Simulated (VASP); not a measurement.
# CdS (P6_3mc) in VASP: settings compared

Aim: see how the results for CdS move with the level of theory and the settings. Levels: PBE, PBE+D3(BJ), LDA. Tasks: single point.

Everything below comes from runs of VASP 6.6.1. Logs are shortened: lines on timing, memory, paths and dates and some standing lists are left out, and cuts for length are marked.

**Measured values to compare with.**

“Isotope dependence of band-gap energy”, 2008, arxiv:0807.2152 quotes, for a bulk crystal of CdS: band gap 2.5809 ± 0.0002 eV.

The results are compared with them further down.

## Step 1: The cell of the first run

The structure is hexagonal, space group P6_3mc (No. 186). Conventional cell: a = 4.135 Å, b = 4.135 Å, c = 6.749 Å, α = 90.00°, β = 90.00°, γ = 120.00°. Within 3.3 Å of Cd (site symmetry 3m) lie 4 S at 2.51 to 2.60 Å. Within 3.3 Å of S (site symmetry 3m) lie 4 Cd at 2.51 to 2.60 Å.

## Step 2: Single point, PBE

Input file INCAR:

```
SYSTEM = CdS
PREC     = Accurate       ! precision mode
ENCUT    = 500            ! plane-wave cutoff, eV
EDIFF    = 1E-6           ! SCF threshold, eV
ISMEAR   = 0              ! smearing method
SIGMA    = 0.05           ! smearing width, eV
LREAL    = .False.        ! projectors in reciprocal space
LASPH    = .True.         ! aspherical terms in the spheres
NELM     = 120            ! most SCF steps
ALGO     = Normal         ! electronic algorithm
ISIF     = 2              ! what is computed and relaxed
LWAVE    = .False.        ! write WAVECAR
LCHARG   = .True.         ! write CHGCAR
GGA      = PE             ! functional
LELF     = .True.         ! ELF
LVHAR    = .True.       
NBANDS   = 26             ! bands
GGA_COMPAT= .False.
```

Input file KPOINTS:

```
regular mesh
0
Gamma
  6 6 4
  0 0 0
```

Input file POSCAR:

```
CdS
1.0
    4.1347992987      0.0000000000      0.0000000000
   -2.0673996493      3.5808412323      0.0000000000
    0.0000000000      0.0000000000      6.7490001555
Cd S
2 2
Direct
    0.3333333333      0.6666666667      0.0000000000
    0.6666666667      0.3333333333      0.5000000000
    0.3333333333      0.6666666667      0.3850000000
    0.6666666667      0.3333333333      0.8850000000
```

Potentials or basis: VASP PAW PBE potentials, release 64 (Cd, S).

Run with:

```bash
$ cat potpaw_PBE.64/Cd/POTCAR potpaw_PBE.64/S/POTCAR > POTCAR
$ mpirun -np 1 vasp_std > vasp.out
```

OUTCAR:

```text
SYSTEM = CdS
   PREC = Accurate
   ENCUT = 500
   EDIFF = 1E-6
   ISMEAR = 0
   LREAL = .False.
   LASPH = .True.
   NELM = 120
   ISIF = 2
   GGA = PE

 ion  position               nearest neighbor table
   1  0.333  0.667  0.000-   4 2.51   4 2.51   4 2.51   3 2.60
   2  0.667  0.333  0.500-   3 2.51   3 2.51   3 2.51   4 2.60
   3  0.333  0.667  0.385-   2 2.51   2 2.51   2 2.51   1 2.60
   4  0.667  0.333  0.885-   1 2.51   1 2.51   1 2.51   2 2.60

  LATTYP: Found a hexagonal cell.
 ALAT       =     4.1347992987
 C/A-ratio  =     1.6322437120

  Lattice vectors:

 A1 = (   4.1347992987,   0.0000000000,   0.0000000000)
 A2 = (  -2.0673996493,   3.5808412323,   0.0000000000)
 A3 = (   0.0000000000,   0.0000000000,   6.7490001555)

Analysis of symmetry for initial positions (statically):
=====================================================================
 Subroutine PRICEL returns:
 Original cell was already a primitive cell.

 Routine SETGRP: Setting up the symmetry group for a
 hexagonal supercell.

 Subroutine GETGRP returns: Found 12 space group operations
 (whereof  6 operations were pure point group operations)
 out of a pool of 24 trial point group operations.

The static configuration has the point symmetry C_3v.
 The point group associated with its full space group is C_6v.

Analysis of symmetry for dynamics (positions and initial velocities):
=====================================================================
 Subroutine PRICEL returns:
 Original cell was already a primitive cell.

 Routine SETGRP: Setting up the symmetry group for a
 hexagonal supercell.

 Subroutine GETGRP returns: Found 12 space group operations
 (whereof  6 operations were pure point group operations)
 out of a pool of 24 trial point group operations.

The dynamic configuration has the point symmetry C_3v.
 The point group associated with its full space group is C_6v.

 Subroutine INISYM returns: Found 12 space group operations
 (whereof  6 operations are pure point group operations),
 and found     1 'primitive' translations

----------------------------------------------------------------------------------------

                                     Primitive cell

  volume of cell :      99.9261

  direct lattice vectors                    reciprocal lattice vectors
     4.134799299  0.000000000  0.000000000     0.241849707  0.139631994  0.000000000
    -2.067399649  3.580841232  0.000000000     0.000000000  0.279263987  0.000000000
     0.000000000  0.000000000  6.749000156     0.000000000  0.000000000  0.148170096

  length of vectors
[... 85 lines left out ...]
   NSW    =      0    number of steps for IOM
   IBRION =     -1    ionic relax: 0-MD 1-quasi-New 2-CG
   NFREE  =      0    steps in history (QN), initial steepest desc. (CG)
   ISIF   =      2    stress and relaxation
   ISYM   =      2    0-nonsym 1-usesym 2-fastsym
   POTIM  = 0.5000    time-step for ionic-motion
   TEBEG  =    0.0;   TEEND  =   0.0 temperature during run
   PSTRESS=    0.0 pullay stress
   NELECT =      36.0000    total number of electrons
   NUPDOWN=      -1.0000    fix difference up-down
   EMIN   =  10.00;   EMAX   =-10.00  energy-range for DOS
   EFERMI =   0.00;   METHOD = LEGACY
   ISMEAR =     0;   SIGMA  =   0.05  broadening in eV -4-tet -1-fermi 0-gaus
   EFERMI_NEDOS =   21; number of points for ismear=-14 and -15
   IALGO  =     38    algorithm
   IMIX   =      4    mixing-type and parameters
     AMIX     =   0.40;   BMIX     =  1.00
     AMIX_MAG =   1.60;   BMIX_MAG =  1.00
  volume/ion in A,a.u.               =      24.98       168.58
  Fermi-wavevector in a.u.,A,eV,Ry     =   1.164884  2.201312 18.462490  1.356955
  Thomas-Fermi vector in A             =   2.301417
   LORBIT       =      0    0 simple, 1 ext, 2 COOP (PROOUT), +10 PAW based schemes
   GGA     = PE    functional components
   LHFCALC =     F    Hartree Fock is set to
   AEXX    =    0.0000 exact exchange contribution
   IVDW    =     0    specifies the selected vdW correction
   LEPSILON=     F    determine dielectric tensor
   LRPA    =     F    only Hartree local field effects (RPA)
 non-spin polarized calculation
 Gauss-broadening in eV      SIGMA  =   0.05
  energy-cutoff  :      500.00
  volume of cell :       99.93
 maximum number of plane-waves:      2563
   NGX = 15   NGY = 15   NGZ = 25

 number of electron      35.9999979 magnetization

 Free energy of the ion-electron system (eV)
  ---------------------------------------------------
  ext. energy  EPLUGINS =         0.00000000
  ---------------------------------------------------
  free energy    TOTEN  =       -12.23953573 eV

  energy without entropy =      -12.23953573  energy(sigma->0) =      -12.23953573

 E-fermi :   1.5226     XC(G=0):  -9.1091

 val. band max:        1.2492712160   @ k =   0.0000   0.0000   0.0000
 cond. band min:       2.4779053995   @ k =   0.0000   0.0000   0.0000
 fundamental gap:      1.2286341835
 Fermi energy:         1.5225944875

 k-point     1 :       0.0000    0.0000    0.0000
  band No.  band energies     occupation
      1     -11.0828      2.00000
      2     -10.6721      2.00000
      3      -6.4533      2.00000
      4      -6.4533      2.00000
      5      -6.3842      2.00000
      6      -6.3842      2.00000
[... 598 lines left out ...]
     25      10.6241      0.00000
     26      10.6241      0.00000

------------------------ aborting loop because EDIFF is reached ----------------------------------------

  FORCE on cell =-STRESS in cart. coord.  units (eV):
  Direction    XX          YY          ZZ          XY          YZ          ZX
  --------------------------------------------------------------------------------------
  -------------------------------------------------------------------------------------
  Total        2.2753195      2.2753195      0.8197928      0.0000000      0.0000000      0.0000000
  in kB       36.4816126     36.4816126     13.1442482      0.0000000      0.0000000      0.0000000
  external PRESSURE =      28.7024911 kB  Pullay stress =       0.0000000 kB

 VOLUME and BASIS-vectors are now :
 -----------------------------------------------------------------------------
  energy-cutoff  :      500.00
  volume of cell :       99.93
      direct lattice vectors                 reciprocal lattice vectors
     4.134799299  0.000000000  0.000000000     0.241849707  0.139631994  0.000000000
    -2.067399649  3.580841232  0.000000000     0.000000000  0.279263987  0.000000000
     0.000000000  0.000000000  6.749000156     0.000000000  0.000000000  0.148170096

 POSITION                                       TOTAL-FORCE (eV/Angst)
 -----------------------------------------------------------------------------------
     -0.00000      2.38723      0.00000         0.000000     -0.000000      0.269648
      2.06740      1.19361      3.37450         0.000000      0.000000      0.269648
     -0.00000      2.38723      2.59837         0.000000     -0.000000     -0.269648
      2.06740      1.19361      5.97287        -0.000000      0.000000     -0.269648
 -----------------------------------------------------------------------------------
    total drift:                               -0.000000      0.000000     -0.000647

  FREE ENERGIE OF THE ION-ELECTRON SYSTEM (eV)
  ---------------------------------------------------
  free  energy   TOTEN  =       -12.2395357263 eV

  energy  without entropy=      -12.2395357263  energy(sigma->0) =      -12.23953573
```

OSZICAR:

```text
N       E                     dE             d eps       ncg     rms          rms(c)
DAV:   1     0.243647890322E+03    0.24365E+03   -0.17324E+04  1092   0.124E+03
DAV:   2    -0.210397255997E+00   -0.24386E+03   -0.23578E+03  1188   0.314E+02
DAV:   3    -0.132004009558E+02   -0.12990E+02   -0.12925E+02  1318   0.734E+01
DAV:   4    -0.133274316534E+02   -0.12703E+00   -0.12693E+00  1234   0.699E+00
DAV:   5    -0.133294983515E+02   -0.20667E-02   -0.20664E-02  1318   0.891E-01    0.114E+01
DAV:   6    -0.122628125587E+02    0.10667E+01   -0.19056E+00  1446   0.143E+01    0.897E+00
DAV:   7    -0.122438332983E+02    0.18979E-01   -0.74968E-01  1144   0.461E+00    0.397E+00
DAV:   8    -0.122403923550E+02    0.34409E-02   -0.91519E-02  1198   0.300E+00    0.561E-01
DAV:   9    -0.122392096523E+02    0.11827E-02   -0.15111E-02  1208   0.154E+00    0.161E-01
DAV:  10    -0.122393764192E+02   -0.16677E-03   -0.12681E-03  1184   0.370E-01    0.113E-01
DAV:  11    -0.122395200656E+02   -0.14365E-03   -0.28147E-04  1260   0.117E-01    0.841E-02
DAV:  12    -0.122395300287E+02   -0.99630E-05   -0.15331E-04  1138   0.930E-02    0.177E-02
DAV:  13    -0.122395350015E+02   -0.49729E-05   -0.17883E-05  1246   0.259E-02    0.555E-03
DAV:  14    -0.122395357263E+02   -0.72474E-06   -0.23927E-06   970   0.136E-02
   1 F= -.12239536E+02 E0= -.12239536E+02  d E =-.412456E-16
```

stdout:

```text
POSCAR found type information on POSCAR CdS
 POSCAR found :  2 types and       4 ions
 scaLAPACK will be used
 LDA part: xc-table for (Slater+PW92), standard interpolation
 POSCAR, INCAR and KPOINTS ok, starting setup
 FFT: planning ... GRIDC
 FFT: planning ... GRID_SOFT
 FFT: planning ... GRID
 WAVECAR not read
 entering main loop
```

It took 43 s on 1 thread of Intel Xeon 8481C, shared host; peak memory 0.21 GiB.

What came out:

- Free energy: -12.2395 eV
- Pressure: 2.9 GPa
- Largest force: 0.270 eV/Å
- Band gap on the k mesh: 1.23 eV

Forces in eV/Å, atoms in the order of the input:
```
Cd   0.000  0.000  0.270
Cd   0.000  0.000  0.270
S    0.000  0.000 -0.270
S    0.000  0.000 -0.270
```

(Part 1 of 2 ends here.)
